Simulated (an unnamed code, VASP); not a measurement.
# B2O3 in two plane-wave programs, part 2 of 2

Aim: how closely do two programs agree when they are given the same cell, functional and k mesh? The cell is taken from a series of runs on this material, whose earlier steps may have relaxed, scaled, displaced or heated it; both programs get it as it stands.

VASP 6.6.1 and the unnamed code.

So far: The starting structure; VASP: dielectric response, LDA.

## Step 3: unnamed code: dielectric response, LDA

Level of this step: the unnamed code beside VASP: Kohn-Sham DFT, plane waves, LDA (unnamed code).

The unnamed code runs on its default PAW (the set named soft_2) files.

The same cell, functional (in two slightly different forms) and mesh now go to the unnamed code, which takes its cutoff from its data sets.

File input.yaml:

```yaml
crystal:
  lattice:
    - [3.9086529575, -2.3092248122, 0.0]
    - [3.9086529575, 2.3092248122, 0.0]
    - [0.0, 0.0, 4.1334285]
  atoms:
    - { symbol: B, position: [0.32444873, 0.00555993, 0.43220547] }
    - { symbol: B, position: [0.67555127, 0.99444007, 0.93220547] }
    - { symbol: B, position: [0.00555993, 0.32444873, 0.93220547] }
    - { symbol: B, position: [0.99444007, 0.67555127, 0.43220547] }
    - { symbol: O, position: [0.24511893, 0.75488107, 0.49981437] }
    - { symbol: O, position: [0.75488107, 0.24511893, 0.99981437] }
    - { symbol: O, position: [0.66052302, 0.92112219, 0.58158635] }
    - { symbol: O, position: [0.33947698, 0.07887781, 0.08158635] }
    - { symbol: O, position: [0.92112219, 0.66052302, 0.08158635] }
    - { symbol: O, position: [0.07887781, 0.33947698, 0.58158635] }
kpoints:
  mp_grid: { grid: [6, 6, 6] }
hamiltonian:
  xc: lda
scf:
  occupations: { method: fixed }
dielectric: {}
```

Launch:

```bash
dft run input.yaml --threads 4 --pin off --max-ram 5529MiB --backend cpu --events-out ev --progress --plain --runs-dir out
```

Numbers of over 12 decimals in the logs are rounded to 6 here.

The log of the run:

```text
Engine: dft, aarch64-unknown-linux-gnu
Pseudopotentials: kind: paw
Pseudopotential: B, paw, valence charge 3, recommended cutoff 420 eV (normal), B.paw
Pseudopotential: O, paw, valence charge 6, recommended cutoff 420 eV (normal), O.paw
Functional definition: SPW92
  exchange = slater_x
  correlation = pw_c
Crystal: 10 atoms, lattice volume = 74.616 Å³
Basis set: ecut = 420 eV, 1459 PW (Γ), exchange–correlation on 64×64×60 points (8 copies of the dense FFT grid, shifted against one another)
Bands: 34, of which v1, the nominal top of the filled ones, is band 24 counted from 1 (23 counted from 0)
Symmetry: 4 space group operations
k-points: 112 of 216 (irreducible under 1 space group operation, time reversal used)
Non-local potential: B, projectors of the file, l = 0: 2, l = 1: 2, l = 2: 1
Non-local potential: O, projectors of the file, l = 0: 2, l = 1: 2, l = 2: 1
PAW form: soft (Blöchl's): semilocal exchange-correlation on the pseudo side does not see the compensation charge
PAW frozen core: B, regenerated for the run's functional, and the local potential with it (the file was generated under x = pbe(κ = 0.804, μ = 0.219515), c = pbe(β = 0.066725))
PAW frozen core: O, regenerated for the run's functional, and the local potential with it (the file was generated under x = pbe(κ = 0.804, μ = 0.219515), c = pbe(β = 0.066725))
PAW one-centre angular grid: B, 110 points (default); XC on 64 Gauss nodes
PAW one-centre angular grid: O, 110 points (default); XC on 64 Gauss nodes
Initial density: superposition of atomic densities (neutral atoms: chi_scale 0, normalization atom), corrected by the library's trained network
Initial wavefunctions: pseudopotential atomic-orbital guess
Functional: x = slater, c = lda
SCF iter   1: F=—  HF=-3940.529949 eV  |F-HF|=—  |Δ(HF+E_count)|=         —  Δρ=1.10e-2  dr2=6.95e-2  ethr=1.77e-3  ⟨swp⟩=4.5  Hψ=14673  notcnv=0  defer=814
preconditioner: auto → Resta (q_TF=auto, 2.535 Å⁻¹)  ε∞=3.4  [insulator: Δε(μ)=8.308 eV  Ē_g=19.189 eV  n_scr=20 (ndim 8)  ℏωp=29.8 eV  f_vac=0.040  ε∞_Penn≈3.4]
SCF iter   2: F=—  HF=-3940.510337 eV  |F-HF|=—  |Δ(HF+E_count)|=   1.96e-2  Δρ=3.24e-3  dr2=4.33e-3  ethr=1.45e-4  ⟨swp⟩=2.8  Hψ=7378  notcnv=0  defer=895
SCF iter   3: F=—  HF=-3940.509245 eV  |F-HF|=—  |Δ(HF+E_count)|=   1.09e-3  Δρ=1.46e-3  dr2=1.07e-3  ethr=9.03e-6  ⟨swp⟩=1.4  Hψ=3531  notcnv=0  defer=896
SCF iter   4: F=—  HF=-3940.508915 eV  |F-HF|=—  |Δ(HF+E_count)|=   3.30e-4  Δρ=2.08e-4  dr2=2.88e-5  ethr=2.23e-6  ⟨swp⟩=2.4  Hψ=5980  notcnv=0  defer=889
SCF iter   5: F=—  HF=-3940.508917 eV  |F-HF|=—  |Δ(HF+E_count)|=   2.00e-6  Δρ=1.51e-4  dr2=1.34e-5  ethr=6.00e-8  ⟨swp⟩=2.0  Hψ=5692  notcnv=0  defer=639
SCF iter   6: F=—  HF=-3940.508913 eV  |F-HF|=—  |Δ(HF+E_count)|=   3.86e-6  Δρ=2.04e-5  dr2=1.82e-7  ethr=2.79e-8  ⟨swp⟩=2.0  Hψ=5616  notcnv=0  defer=437
SCF iter   7: F=—  HF=-3940.508911 eV  |F-HF|=—  |Δ(HF+E_count)|=   1.21e-6  Δρ=4.61e-6  dr2=1.59e-8  ethr=3.80e-10  ⟨swp⟩=2.6  Hψ=5778  notcnv=0  defer=421
SCF iter   8: F=—  HF=-3940.508911 eV  |F-HF|=—  |Δ(HF+E_count)|=   2.72e-9  Δρ=8.22e-7  dr2=5.47e-10  ethr=3.32e-11  ⟨swp⟩=2.7  Hψ=5897  notcnv=0  defer=421
SCF iter   9: F=-3940.508911 eV  HF=-3940.508911 eV  |F-HF|=5.00e-12  |Δ(HF+E_count)|=  2.24e-10  Δρ=1.21e-7  dr2=7.95e-12  ethr=1.00e-12  ⟨swp⟩=11.2  Hψ=14058  notcnv=0
SCF 1 converged in 9 iterations: F = -3940.508911 eV  dr2 = 7.95e-12
  greatest PAW one-centre occupation: 0.857 electrons in one spin orbital (limit 2), on the O atom at site 5 (counted from 0), in its partial waves of l = 0
NSCF: frozen V_eff on 2 k-points
DFPT response loops at Γ: preconditioner auto → none (the input reference at scf.mixing.eps_inf says where Resta's filter doesn't serve); β = 0.50; Broyden in place of MSR1
SCF converged after 9 iterations
Free energy (F): -3940.508911 eV
Harris-Foulkes:  -3940.508911 eV  (|F-HF|=5.00e-12)
Internal energy: -3940.508911 eV  (E = F + TS)
E sigma→0 (E₀):  -3940.508911 eV
Fermi energy:    5.619807 eV
--- Per-component energies (eV) ---
  E_band       = -119.787323
  E_kinetic    = 1258.802612
  E_local      = -2431.657878  (includes V_loc(G=0)·N_el)
  E_nonlocal   = 348.144753
  E_hartree    = 828.195943
  E_xc         = -561.603900
  E_vxc        = -710.170638  (∫ρ·V_xc dr)
  E_paw        = -1180.027386  (= ΣΔE_a)
  E_vpaw       = -241.313899  (= ΣTr[D̂ρ^β])
  E_aug_tail   = 0.015844  (compensation charges beyond the density's cutoff)
  E_ewald      = -2203.143767
  E_core_change = 0.764866  (= ΣΔE_core)
  E_smearing   = -0.000000  (= −TS)
  E_closure    = -0.000000  (closes the sum)
  Σ components = -3940.508911   (vs F -3940.508911, Δ=0.00e0)
--- Band table (eV; the first three rows and the last of 112) ---
  k-point 0: bands = [... 20 lower, 4.1804, 4.9681, 5.2996, 5.3279, 14.0056, 14.5653, 15.0870, 15.9306, ... 6 higher]
  k-point 1: bands = [... 20 lower, 4.5416, 4.6400, 5.3178, 5.4143, 14.4623, 14.8057, 15.2678, 15.7770, ... 6 higher]
  k-point 2: bands = [... 20 lower, 4.6004, 4.8710, 5.3771, 5.5812, 14.8927, 14.9247, 15.4093, 15.4671, ... 6 higher]
  k-point 111: bands = [... 20 lower, 4.3242, 4.3242, 5.0755, 5.0755, 14.8405, 14.8405, 15.0578, 15.0578, ... 6 higher]
--- Dielectric response (ions clamped): 3 representative field directions + reference, on 112 of 216 k-points (Σ response iterations 26) ---
  k mesh reduced under 1 symmetry operation, with k and −k counted as one. Each operation leaves every solved perturbation unchanged. A smaller set is not considered because the run solves the response to a homogeneous field
  ε∞ (high-frequency dielectric tensor):
        3.114384    -0.000000     0.000000
       -0.000000     2.966505     0.000000
        0.000000    -0.000000     3.014304
  Born effective charges Z* (e; rows j = field, columns β = displacement):
    site 0:
         2.87981    0.18631   -0.10951
        -0.13749    2.39876   -0.05181
         0.05501   -0.02067    2.46812
    site 1:
         2.87981    0.18631    0.10951
        -0.13749    2.39876    0.05181
        -0.05501    0.02067    2.46812
    site 2:
         2.87981   -0.18631   -0.10951
         0.13749    2.39876    0.05181
         0.05501    0.02067    2.46812
    site 3:
         2.87981   -0.18631    0.10951
         0.13749    2.39876   -0.05181
        -0.05501   -0.02067    2.46812
    site 4:
        -2.97722    0.00000   -0.00000
         0.00000   -1.10406    0.04279
        -0.00000    0.02263   -1.08740
    site 5:
        -2.97722    0.00000    0.00000
         0.00000   -1.10406   -0.04279
         0.00000   -0.02263   -1.08740
    site 6:
        -1.39120    0.50782   -0.39249
         0.52194   -1.84673   -0.10145
        -0.24755   -0.16216   -1.92442
    site 7:
        -1.39120    0.50782    0.39249
         0.52194   -1.84673    0.10145
         0.24755    0.16216   -1.92442
    site 8:
        -1.39120   -0.50782   -0.39249
        -0.52194   -1.84673    0.10145
        -0.24755    0.16216   -1.92442
    site 9:
        -1.39120   -0.50782    0.39249
        -0.52194   -1.84673   -0.10145
         0.24755   -0.16216   -1.92442
  Z* charge neutrality: 1.450e-5 e pre-enforcement
  k-mesh period / interband length: 24.8 Å / 1.08 Å = 23.07 at k = (0.0000, 0.0000, 0.0000), direct gap 8.678 eV — 14 or more, which is no proof of convergence
```

Elapsed: 45 s, on 4 threads of Arm Neoverse V2, shared host; peak memory 1.2 GiB.

## Step 4: Differences

Known differences besides the potentials themselves: the two LDA forms differ slightly; fixed occupations in the unnamed code, narrow Gaussian smearing in VASP; the cutoff is 420 eV in the unnamed code and 520 eV in VASP; VASP's log shows a relativistic correction to its local exchange, the unnamed code's none. Total energies have different zeros and are not compared.

Both answers:

| quantity | unnamed code | VASP | difference |
| --- | --- | --- | --- |
| ε∞ xx | 3.11 | 3.11 | +0.09 % |
| ε∞ yy | 2.97 | 2.96 | +0.22 % |
| ε∞ zz | 3.01 | 3.01 | +0.21 % |

## Step 5: Results

```yaml
difference_in_eps_infinity_yy_dielectric_response_lda: 0.22 %
```

**Reading.** The difference in ε∞ yy is 0.22 % (dielectric response, LDA), within the 5 % picked in this series as the mark of a large difference. Such differences can come from data sets, numerical settings and the points named under the comparisons, not from the functional's error against experiment.

[Lines on the potential files, build, host, timing and source positions are cut from VASP's logs without a mark.]

[Logs are printed without paths, hosts, clocks, repeated set-up lines and the standing remarks that a program may print on its own settings, such as how far it seeks lower states.]

[Hosts, paths, dates, database ids (printed as entryN), source tags and the programs' standing remarks are cut or masked in the printed files.]

[VASP runs that did not converge can be left out without a line of their own.]
